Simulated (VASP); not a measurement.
# AlAs: what moves the LDA gap besides the functional

How far does the LDA gap of AlAs depend on cutoff, mesh and cell? The starting structure is a measured crystal structure from the Crystallography Open Database. Cell and atoms stay as given unless a step says otherwise.

Program: VASP 6.6.1. Level of theory: Kohn-Sham DFT with plane waves and PAW; LDA. Results are calculated unless marked as measured.

## 1. The structure

It takes space group F-43m (No. 216, cubic). The conventional cell has a = 5.661 Å, b = 5.661 Å, c = 5.661 Å, α = 90.00°, β = 90.00°, γ = 90.00°. Nearest to As lie 4 Al at 2.45 Å. Nearest to Al lie 4 As at 2.45 Å. Farther neighbours are not listed.

Coordinates:

```xyz
2
Lattice="0.0000 2.8304 2.8304 2.8304 0.0000 2.8304 2.8304 2.8304 0.0000" Properties=species:S:1:pos:R:3 pbc="T T T"
As    4.2456    4.2456    4.2456
Al    0.0000    0.0000    0.0000
```

## 2. Reference bands

The input, INCAR:

```
SYSTEM = AlAs
PREC = Accurate
ENCUT = 350
EDIFF = 1E-06
NELM = 100
ISMEAR = 0
SIGMA = 0.03
LREAL = .FALSE.
ALGO = Normal
GGA = CA
NBANDS = 16
LORBIT = 11
LWAVE = .FALSE.
LCHARG = .FALSE.
KPAR = 8
LASPH = .TRUE.
```

The input, POSCAR:

```
AlAs
1.0
    0.0000000000      2.8304000000      2.8304000000
    2.8304000000      0.0000000000      2.8304000000
    2.8304000000      2.8304000000      0.0000000000
As Al
1 1
Direct
    0.7500000000      0.7500000000      0.7500000000
    0.0000000000      0.0000000000      0.0000000000
```

The input, KPOINTS:

```
Automatic mesh
0
Gamma
6 6 6
0 0 0
```

The input, KPOINTS_OPT:

```
Line mode
10
Line-mode
Reciprocal
  0.00000000   0.00000000   0.00000000 GAMMA
  0.50000000   0.00000000   0.50000000 X

  0.50000000   0.00000000   0.50000000 X
  0.50000000   0.25000000   0.75000000 W

  0.50000000   0.25000000   0.75000000 W
  0.37500000   0.37500000   0.75000000 K

  0.37500000   0.37500000   0.75000000 K
  0.00000000   0.00000000   0.00000000 GAMMA

  0.00000000   0.00000000   0.00000000 GAMMA
  0.50000000   0.50000000   0.50000000 L

  0.50000000   0.50000000   0.50000000 L
  0.62500000   0.25000000   0.62500000 U

  0.62500000   0.25000000   0.62500000 U
  0.50000000   0.25000000   0.75000000 W

  0.50000000   0.25000000   0.75000000 W
  0.50000000   0.50000000   0.50000000 L

  0.50000000   0.50000000   0.50000000 L
  0.37500000   0.37500000   0.75000000 K

  0.62500000   0.25000000   0.62500000 U
  0.50000000   0.00000000   0.50000000 X
```

PAW data sets: As and Al (LDA family, release 64).

Command:

```sh
$ mpirun -np 8 vasp_std
```

What it wrote:

```text
[banner, memory and clock lines left out]
running    8 mpi-ranks, on    1 nodes
 distrk:  each k-point on    1 cores,    8 groups
 distr:  one band on    1 cores,    1 groups

 POSCAR found type information on POSCAR AsAl
 POSCAR found :  2 types and       2 ions
|                                                                             |
|           W    W    AA    RRRRR   N    N  II  N    N   GGGG   !!!           |
|           W    W   A  A   R    R  NN   N  II  NN   N  G    G  !!!           |
|           W    W  A    A  R    R  N N  N  II  N N  N  G       !!!           |
|           W WW W  AAAAAA  RRRRR   N  N N  II  N  N N  G  GGG   !            |
|           WW  WW  A    A  R   R   N   NN  II  N   NN  G    G                |
|           W    W  A    A  R    R  N    N  II  N    N   GGGG   !!!           |
|                                                                             |
|     For optimal performance we recommend to set                             |
|       NCORE = 2 up to number-of-cores-per-socket                            |
|     NCORE specifies how many cores store one orbital (NPAR=cpu/NCORE).      |
|     This setting can greatly improve the performance of VASP for DFT.       |
|     The default, NCORE=1 might be grossly inefficient on modern             |
|     multi-core architectures or massively parallel machines. Do your        |
|     Unfortunately you need to use the default for GW and RPA                |
|     calculations (for HF NCORE is supported but not extensively tested      |
|     yet).                                                                   |
|                                                                             |

 LDA part: xc-table for (Slater(with rela. corr.)+CA(PZ))
 , standard interpolation
 POSCAR, INCAR and KPOINTS ok, starting setup
 FFT: planning ... GRIDC
 FFT: planning ... GRID_SOFT
 FFT: planning ... GRID
 WAVECAR not read
 entering main loop
       N       E                     dE             d eps       ncg     rms          rms(c)
DAV:   1     0.875887851380E+01    0.87589E+01   -0.22026E+03   528   0.266E+02
DAV:   2    -0.101233153113E+02   -0.18882E+02   -0.18191E+02   712   0.650E+01
DAV:   3    -0.108161220183E+02   -0.69281E+00   -0.69223E+00   648   0.111E+01
DAV:   4    -0.108199284849E+02   -0.38065E-02   -0.38064E-02   672   0.101E+00
DAV:   5    -0.108199727921E+02   -0.44307E-04   -0.44307E-04   664   0.102E-01    0.338E+00
DAV:   6    -0.105609629489E+02    0.25901E+00   -0.34646E-01   632   0.159E+00    0.193E+00
DAV:   7    -0.105036611300E+02    0.57302E-01   -0.16413E-01   648   0.117E+00    0.649E-01
DAV:   8    -0.105001679053E+02    0.34932E-02   -0.11118E-02   608   0.382E-01    0.742E-02
DAV:   9    -0.105001457661E+02    0.22139E-04   -0.57945E-04   624   0.934E-02    0.510E-02
DAV:  10    -0.105001545973E+02   -0.88313E-05   -0.26017E-05   680   0.189E-02    0.266E-02
DAV:  11    -0.105001574381E+02   -0.28408E-05   -0.16924E-05   640   0.125E-02    0.976E-03
DAV:  12    -0.105001568900E+02    0.54808E-06   -0.11379E-06   432   0.393E-03
   1 F= -.10500157E+02 E0= -.10500157E+02  d E =-.128785E-28
 Start KPOINTS_OPT (optional k-point list driver)
k-point batch [1-16\100]
       N       E                     dE             ncg
DAV:   1     0.215078458788E+03   -0.23454E+04      520
DAV:   2    -0.745476082962E+02   -0.28963E+03      680
DAV:   3    -0.851360272397E+02   -0.10588E+02      648
DAV:   4    -0.851934012897E+02   -0.57374E-01      704
DAV:   5    -0.851940827088E+02   -0.68142E-03      656
DAV:   6    -0.851940949035E+02   -0.12195E-04      736
DAV:   7    -0.851940951234E+02   -0.21990E-06      528
[...]
k-point batch [97-100\100]
       N       E                     dE             ncg
DAV:   1     0.289387092075E+04   -0.93897E+03      128
DAV:   2     0.282111989368E+04   -0.72751E+02      184
DAV:   3     0.281878169985E+04   -0.23382E+01      152
DAV:   4     0.281876828216E+04   -0.13418E-01      184
DAV:   5     0.281876809231E+04   -0.18985E-03      168
DAV:   6     0.281876808855E+04   -0.37518E-05      176
DAV:   7     0.281876808847E+04   -0.78881E-07      176
```

Wall time 2 s (8 MPI ranks of Intel Xeon 6975P-C (Granite Rapids), shared host); peak memory 1.1 GiB; 12 s of CPU time.

Lines that name or quote the potential files are left out of all logs, and their timing lines are given in words.

OUTCAR, selected parts (step 2):

```text
ion  position               nearest neighbor table
   1  0.750  0.750  0.750-   2 2.45   2 2.45   2 2.45   2 2.45
   2  0.000  0.000  0.000-   1 2.45   1 2.45   1 2.45   1 2.45

  LATTYP: Found a face centered cubic cell.
 ALAT       =     5.6608000000

 Subroutine GETGRP returns: Found 24 space group operations
 (whereof 24 operations were pure point group operations)

The static configuration has the point symmetry T_d .

 Found     16 irreducible k-points:

   k-points           NKPTS =     16   k-points in BZ     NKDIM =     16   number of bands    NBANDS=     16

   dimension x,y,z NGX =    24 NGY =   24 NGZ =   24
   dimension x,y,z NGXF=    48 NGYF=   48 NGZF=   48

   ENCUT  =  350.0 eV  25.72 Ry    5.07 a.u.   6.11  6.11  6.11*2*pi/ulx,y,z

   NELECT =       8.0000    total number of electrons

 k-points in reciprocal lattice and weights: Automatic mesh
   0.00000000  0.00000000  0.00000000       0.005
   0.16666667  0.00000000  0.00000000       0.037
   0.33333333  0.00000000  0.00000000       0.037
   0.50000000  0.00000000  0.00000000       0.019
   0.16666667  0.16666667  0.00000000       0.028
   0.33333333  0.16666667  0.00000000       0.111
   0.50000000  0.16666667  0.00000000       0.111
  -0.33333333  0.16666667  0.00000000       0.111
  -0.16666667  0.16666667  0.00000000       0.056
[...]
-0.33333333  0.33333333  0.16666667       0.111
  -0.33333333  0.50000000  0.16666667       0.056

 average (electrostatic) potential at core
       1 -52.9918       2 -74.3816

 E-fermi :   4.0172

 k-point     1 :       0.0000    0.0000    0.0000
  band No.  band energies     occupation
      1      -8.1068      2.00000
      2       3.7884      2.00000
      3       3.7884      2.00000
      4       3.7884      2.00000
      5       5.6690      0.00000
      6       8.0294      0.00000
      7       8.0294      0.00000
      8       8.0294      0.00000
      9      12.4099      0.00000
    ...

 k-point     2 :       0.1667    0.0000    0.0000
  band No.  band energies     occupation
      1      -7.8392      2.00000
      2       1.6593      2.00000
      3       3.5245      2.00000
      4       3.5245      2.00000
      5       6.4880      0.00000
      6       8.4641      0.00000
      7       8.4641      0.00000
      8       8.8837      0.00000
      9      12.0024      0.00000
    ...

 k-point     3 :       0.3333    0.0000    0.0000
  band No.  band energies     occupation
      1      -7.1620      2.00000
      2      -0.7349      2.00000
      3       3.1241      2.00000
      4       3.1241      2.00000
      5       6.0350      0.00000
      6       8.6015      0.00000
      7       8.6015      0.00000
      8      11.1424      0.00000
      9      12.7981      0.00000
    ...

  Total       -0.2558164     -0.2558164     -0.2558164      0.0000000      0.0000000     -0.0000000
  in kB       -9.0378575     -9.0378575     -9.0378575      0.0000000      0.0000000     -0.0000000
  external PRESSURE =      -9.0378575 kB  Pullay stress =       0.0000000 kB

  energy-cutoff  :      350.00
  volume of cell :       45.35
      direct lattice vectors                 reciprocal lattice vectors
     0.000000000  2.830400000  2.830400000    -0.176653477  0.176653477  0.176653477
     2.830400000  0.000000000  2.830400000     0.176653477 -0.176653477  0.176653477
     2.830400000  2.830400000  0.000000000     0.176653477  0.176653477 -0.176653477

 POSITION                                       TOTAL-FORCE (eV/Angst)
 -----------------------------------------------------------------------------------
      4.24560      4.24560      4.24560        -0.000000     -0.000000     -0.000000
      0.00000      0.00000      0.00000         0.000000      0.000000      0.000000
 -----------------------------------------------------------------------------------
    total drift:                               -0.000000     -0.000000     -0.000000

  FREE ENERGIE OF THE ION-ELECTRON SYSTEM (eV)
  ---------------------------------------------------
  free  energy   TOTEN  =       -10.5001568900 eV

  energy  without entropy=      -10.5001568900  energy(sigma->0) =      -10.50015689

 total charge
# of ion       s       p       d       tot
------------------------------------------
    1        1.201   1.692   0.024   2.917
    2        0.410   0.376   0.000   0.786
--------------------------------------------------
tot          1.611   2.068   0.024   3.703

[... 3 further parts left out ...]
```

Spin-orbit coupling is off here; it would split degenerate levels.

The reference gap is 1.333 eV.

## 3. Bands with cell and atoms relaxed by LDA

Against step 2 the input has another starting structure. The cell comes from a relaxation at this level, not shown (44.80 Å³).

INCAR is that of step 2.

The input, POSCAR:

```
AlAs
1.0
    0.0000000000      2.8189952531      2.8189952531
    2.8189952531      0.0000000000      2.8189952531
    2.8189952531      2.8189952531      0.0000000000
As Al
1 1
Direct
    0.7500000000      0.7500000000      0.7500000000
    0.0000000000      0.0000000000      0.0000000000
```

KPOINTS is that of step 2.

KPOINTS_OPT is that of step 2.

Command:

```sh
$ mpirun -np 8 vasp_std
```

What it wrote:

```text
[banner, memory and clock lines left out]
running    8 mpi-ranks, on    1 nodes
[...]
[... a notice as in an earlier step ...]

 LDA part: xc-table for (Slater(with rela. corr.)+CA(PZ))
 , standard interpolation
 POSCAR, INCAR and KPOINTS ok, starting setup
[...]
entering main loop
       N       E                     dE             d eps       ncg     rms          rms(c)
DAV:   1     0.888612069000E+01    0.88861E+01   -0.22329E+03   512   0.267E+02
DAV:   2    -0.101416351914E+02   -0.19028E+02   -0.18328E+02   720   0.644E+01
DAV:   3    -0.108218505823E+02   -0.68022E+00   -0.67977E+00   640   0.113E+01
DAV:   4    -0.108257268916E+02   -0.38763E-02   -0.38762E-02   704   0.102E+00
[...]
DAV:  10    -0.105016404919E+02   -0.77341E-05   -0.25784E-05   704   0.188E-02    0.270E-02
DAV:  11    -0.105016433083E+02   -0.28165E-05   -0.16916E-05   640   0.125E-02    0.102E-02
DAV:  12    -0.105016427454E+02    0.56296E-06   -0.11275E-06   456   0.391E-03
   1 F= -.10501643E+02 E0= -.10501643E+02  d E =-.450471E-11
 Start KPOINTS_OPT (optional k-point list driver)
k-point batch [1-16\100]
       N       E                     dE             ncg
DAV:   1     0.239736905867E+03   -0.24730E+04      512
DAV:   2    -0.639770917049E+02   -0.30371E+03      680
DAV:   3    -0.752040731418E+02   -0.11227E+02      640
DAV:   4    -0.752639253847E+02   -0.59852E-01      696
DAV:   5    -0.752646777085E+02   -0.75232E-03      680
DAV:   6    -0.752646917325E+02   -0.14024E-04      704
DAV:   7    -0.752646919962E+02   -0.26374E-06      544
[...]
k-point batch [97-100\100]
       N       E                     dE             ncg
DAV:   1     0.276949424981E+04   -0.90943E+03      128
DAV:   2     0.269244007895E+04   -0.77054E+02      184
DAV:   3     0.268999723884E+04   -0.24428E+01      128
DAV:   4     0.268998144876E+04   -0.15790E-01      192
DAV:   5     0.268998120381E+04   -0.24495E-03      128
DAV:   6     0.268998119872E+04   -0.50874E-05      192
DAV:   7     0.268998119862E+04   -0.10606E-06      160
```

The job ended after 2 s (8 MPI ranks; peak memory 1 GiB).

Parts of OUTCAR (step 3):

```text
  Total       -0.0021769     -0.0021769     -0.0021769      0.0000000      0.0000000      0.0000000
  in kB       -0.0778444     -0.0778444     -0.0778444      0.0000000      0.0000000      0.0000000
  external PRESSURE =      -0.0778444 kB  Pullay stress =       0.0000000 kB

 POSITION                                       TOTAL-FORCE (eV/Angst)
 -----------------------------------------------------------------------------------
      4.22849      4.22849      4.22849        -0.000000     -0.000000     -0.000000
      0.00000      0.00000      0.00000         0.000000      0.000000      0.000000
 -----------------------------------------------------------------------------------
    total drift:                               -0.000000     -0.000000     -0.000000

  FREE ENERGIE OF THE ION-ELECTRON SYSTEM (eV)
  ---------------------------------------------------
  free  energy   TOTEN  =       -10.5016427454 eV

  energy  without entropy=      -10.5016427454  energy(sigma->0) =      -10.50164275

[... 1 part as in an earlier step ...]

[... 2 further parts left out ...]
[key lines of the parts left out:]
E-fermi :   4.0196
```

With cell and atoms relaxed by LDA the gap is 1.313 eV, -0.020 eV from the reference.

## 4. Bands with no band path

Against step 2 the input has no band path (also changed: NBANDS).

Changes to INCAR since step 3:

```diff
@@ -10,3 +10,3 @@
 GGA = CA
-NBANDS = 16
+NBANDS = 10
 LORBIT = 11
```

The input, POSCAR:

```
AlAs
1.0
    0.0000000000      2.8304000000      2.8304000000
    2.8304000000      0.0000000000      2.8304000000
    2.8304000000      2.8304000000      0.0000000000
As Al
1 1
Direct
    0.7500000000      0.7500000000      0.7500000000
    0.0000000000      0.0000000000      0.0000000000
```

KPOINTS is that of step 3.

Command:

```sh
$ mpirun -np 8 vasp_std
```

What it wrote:

```text
[... set-up lines as in an earlier step ...]
 entering main loop
       N       E                     dE             d eps       ncg     rms          rms(c)
DAV:   1     0.101136611612E+02    0.10114E+02   -0.25945E+03   320   0.442E+02
DAV:   2    -0.100182203647E+02   -0.20132E+02   -0.19118E+02   426   0.799E+01
DAV:   3    -0.108142568141E+02   -0.79604E+00   -0.79421E+00   384   0.164E+01
DAV:   4    -0.108199076506E+02   -0.56508E-02   -0.56505E-02   360   0.174E+00
[...]
DAV:  10    -0.105001559541E+02   -0.13556E-04   -0.34865E-05   364   0.323E-02    0.104E-02
DAV:  11    -0.105001571961E+02   -0.12420E-05   -0.25992E-06   372   0.921E-03    0.586E-03
DAV:  12    -0.105001568625E+02    0.33365E-06   -0.14868E-06   202   0.502E-03
   1 F= -.10500157E+02 E0= -.10500157E+02  d E =-.612392E-15
```

Wall time 1.2 s (8 MPI ranks); peak memory 0.94 GiB.

From OUTCAR (step 4):

```text
  Total       -0.2581774     -0.2581774     -0.2581774     -0.0000000      0.0000000     -0.0000000
  in kB       -9.1212697     -9.1212697     -9.1212697     -0.0000000      0.0000000     -0.0000000
  external PRESSURE =      -9.1212697 kB  Pullay stress =       0.0000000 kB

 POSITION                                       TOTAL-FORCE (eV/Angst)
 -----------------------------------------------------------------------------------
      4.24560      4.24560      4.24560         0.000000      0.000000     -0.000000
      0.00000      0.00000      0.00000        -0.000000     -0.000000      0.000000
 -----------------------------------------------------------------------------------
    total drift:                               -0.000000     -0.000000     -0.000000

  FREE ENERGIE OF THE ION-ELECTRON SYSTEM (eV)
  ---------------------------------------------------
  free  energy   TOTEN  =       -10.5001568625 eV

  energy  without entropy=      -10.5001568625  energy(sigma->0) =      -10.50015686

[... 1 part as in an earlier step ...]

[... 2 further parts left out ...]
[key lines of the parts left out:]
E-fermi :   3.9435
```

With no band path the gap is 1.333 eV, +0.000 eV from the reference, read on the mesh alone.

## 5. Bands with a cutoff of 500 eV

Against step 2 the input has ENCUT = 500.

Changes to INCAR since step 4:

```diff
@@ -2,3 +2,3 @@
 PREC = Accurate
-ENCUT = 350
+ENCUT = 500
 EDIFF = 1E-06
@@ -10,3 +10,3 @@
 GGA = CA
-NBANDS = 10
+NBANDS = 16
 LORBIT = 11
```

POSCAR is that of step 4.

KPOINTS is that of step 4.

KPOINTS_OPT is that of step 3.

Command:

```sh
$ mpirun -np 8 vasp_std
```

What it wrote:

```text
[... set-up lines as in an earlier step ...]
 entering main loop
       N       E                     dE             d eps       ncg     rms          rms(c)
DAV:   1     0.142031692547E+02    0.14203E+02   -0.28965E+03   512   0.374E+02
DAV:   2    -0.981283131751E+01   -0.24016E+02   -0.22930E+02   720   0.749E+01
DAV:   3    -0.108143891079E+02   -0.10016E+01   -0.10003E+01   616   0.139E+01
DAV:   4    -0.108212286930E+02   -0.68396E-02   -0.68393E-02   688   0.138E+00
[...]
DAV:  10    -0.105012240355E+02   -0.88145E-05   -0.26942E-05   680   0.195E-02    0.263E-02
DAV:  11    -0.105012268080E+02   -0.27725E-05   -0.17200E-05   632   0.126E-02    0.962E-03
DAV:  12    -0.105012262544E+02    0.55355E-06   -0.11601E-06   448   0.406E-03
   1 F= -.10501226E+02 E0= -.10501226E+02  d E =-.143092E-27
 Start KPOINTS_OPT (optional k-point list driver)
k-point batch [1-16\100]
       N       E                     dE             ncg
DAV:   1     0.309756965882E+03   -0.25579E+04      512
DAV:   2    -0.686063056977E+02   -0.37836E+03      672
DAV:   3    -0.851289393365E+02   -0.16523E+02      648
DAV:   4    -0.852341440063E+02   -0.10520E+00      688
DAV:   5    -0.852355992886E+02   -0.14553E-02      664
DAV:   6    -0.852356291074E+02   -0.29819E-04      696
DAV:   7    -0.852356297398E+02   -0.63236E-06      624
[...]
k-point batch [97-100\100]
       N       E                     dE             ncg
DAV:   1     0.344258378361E+04   -0.11139E+04      128
DAV:   2     0.336005621807E+04   -0.82528E+02      168
DAV:   3     0.335742733590E+04   -0.26289E+01      176
DAV:   4     0.335741095870E+04   -0.16377E-01      176
DAV:   5     0.335741072118E+04   -0.23752E-03      176
DAV:   6     0.335741071634E+04   -0.48334E-05      176
DAV:   7     0.335741071624E+04   -0.10573E-06      184
```

Run time: 3.6 s. Hardware: 8 MPI ranks; peak memory 1.2 GiB; 25 s of CPU time.

(Continued in part 2 of 2.)

[Lines on the potential files, build, host, timing and source positions are cut from VASP's logs without a mark.]

[Logs are printed without paths, hosts, clocks, repeated set-up lines and the standing remarks that a program may print on its own settings, such as how far it seeks lower states.]

[Hosts, paths, dates, database ids (printed as entryN), source tags and the programs' standing remarks are cut or masked in the printed files.]
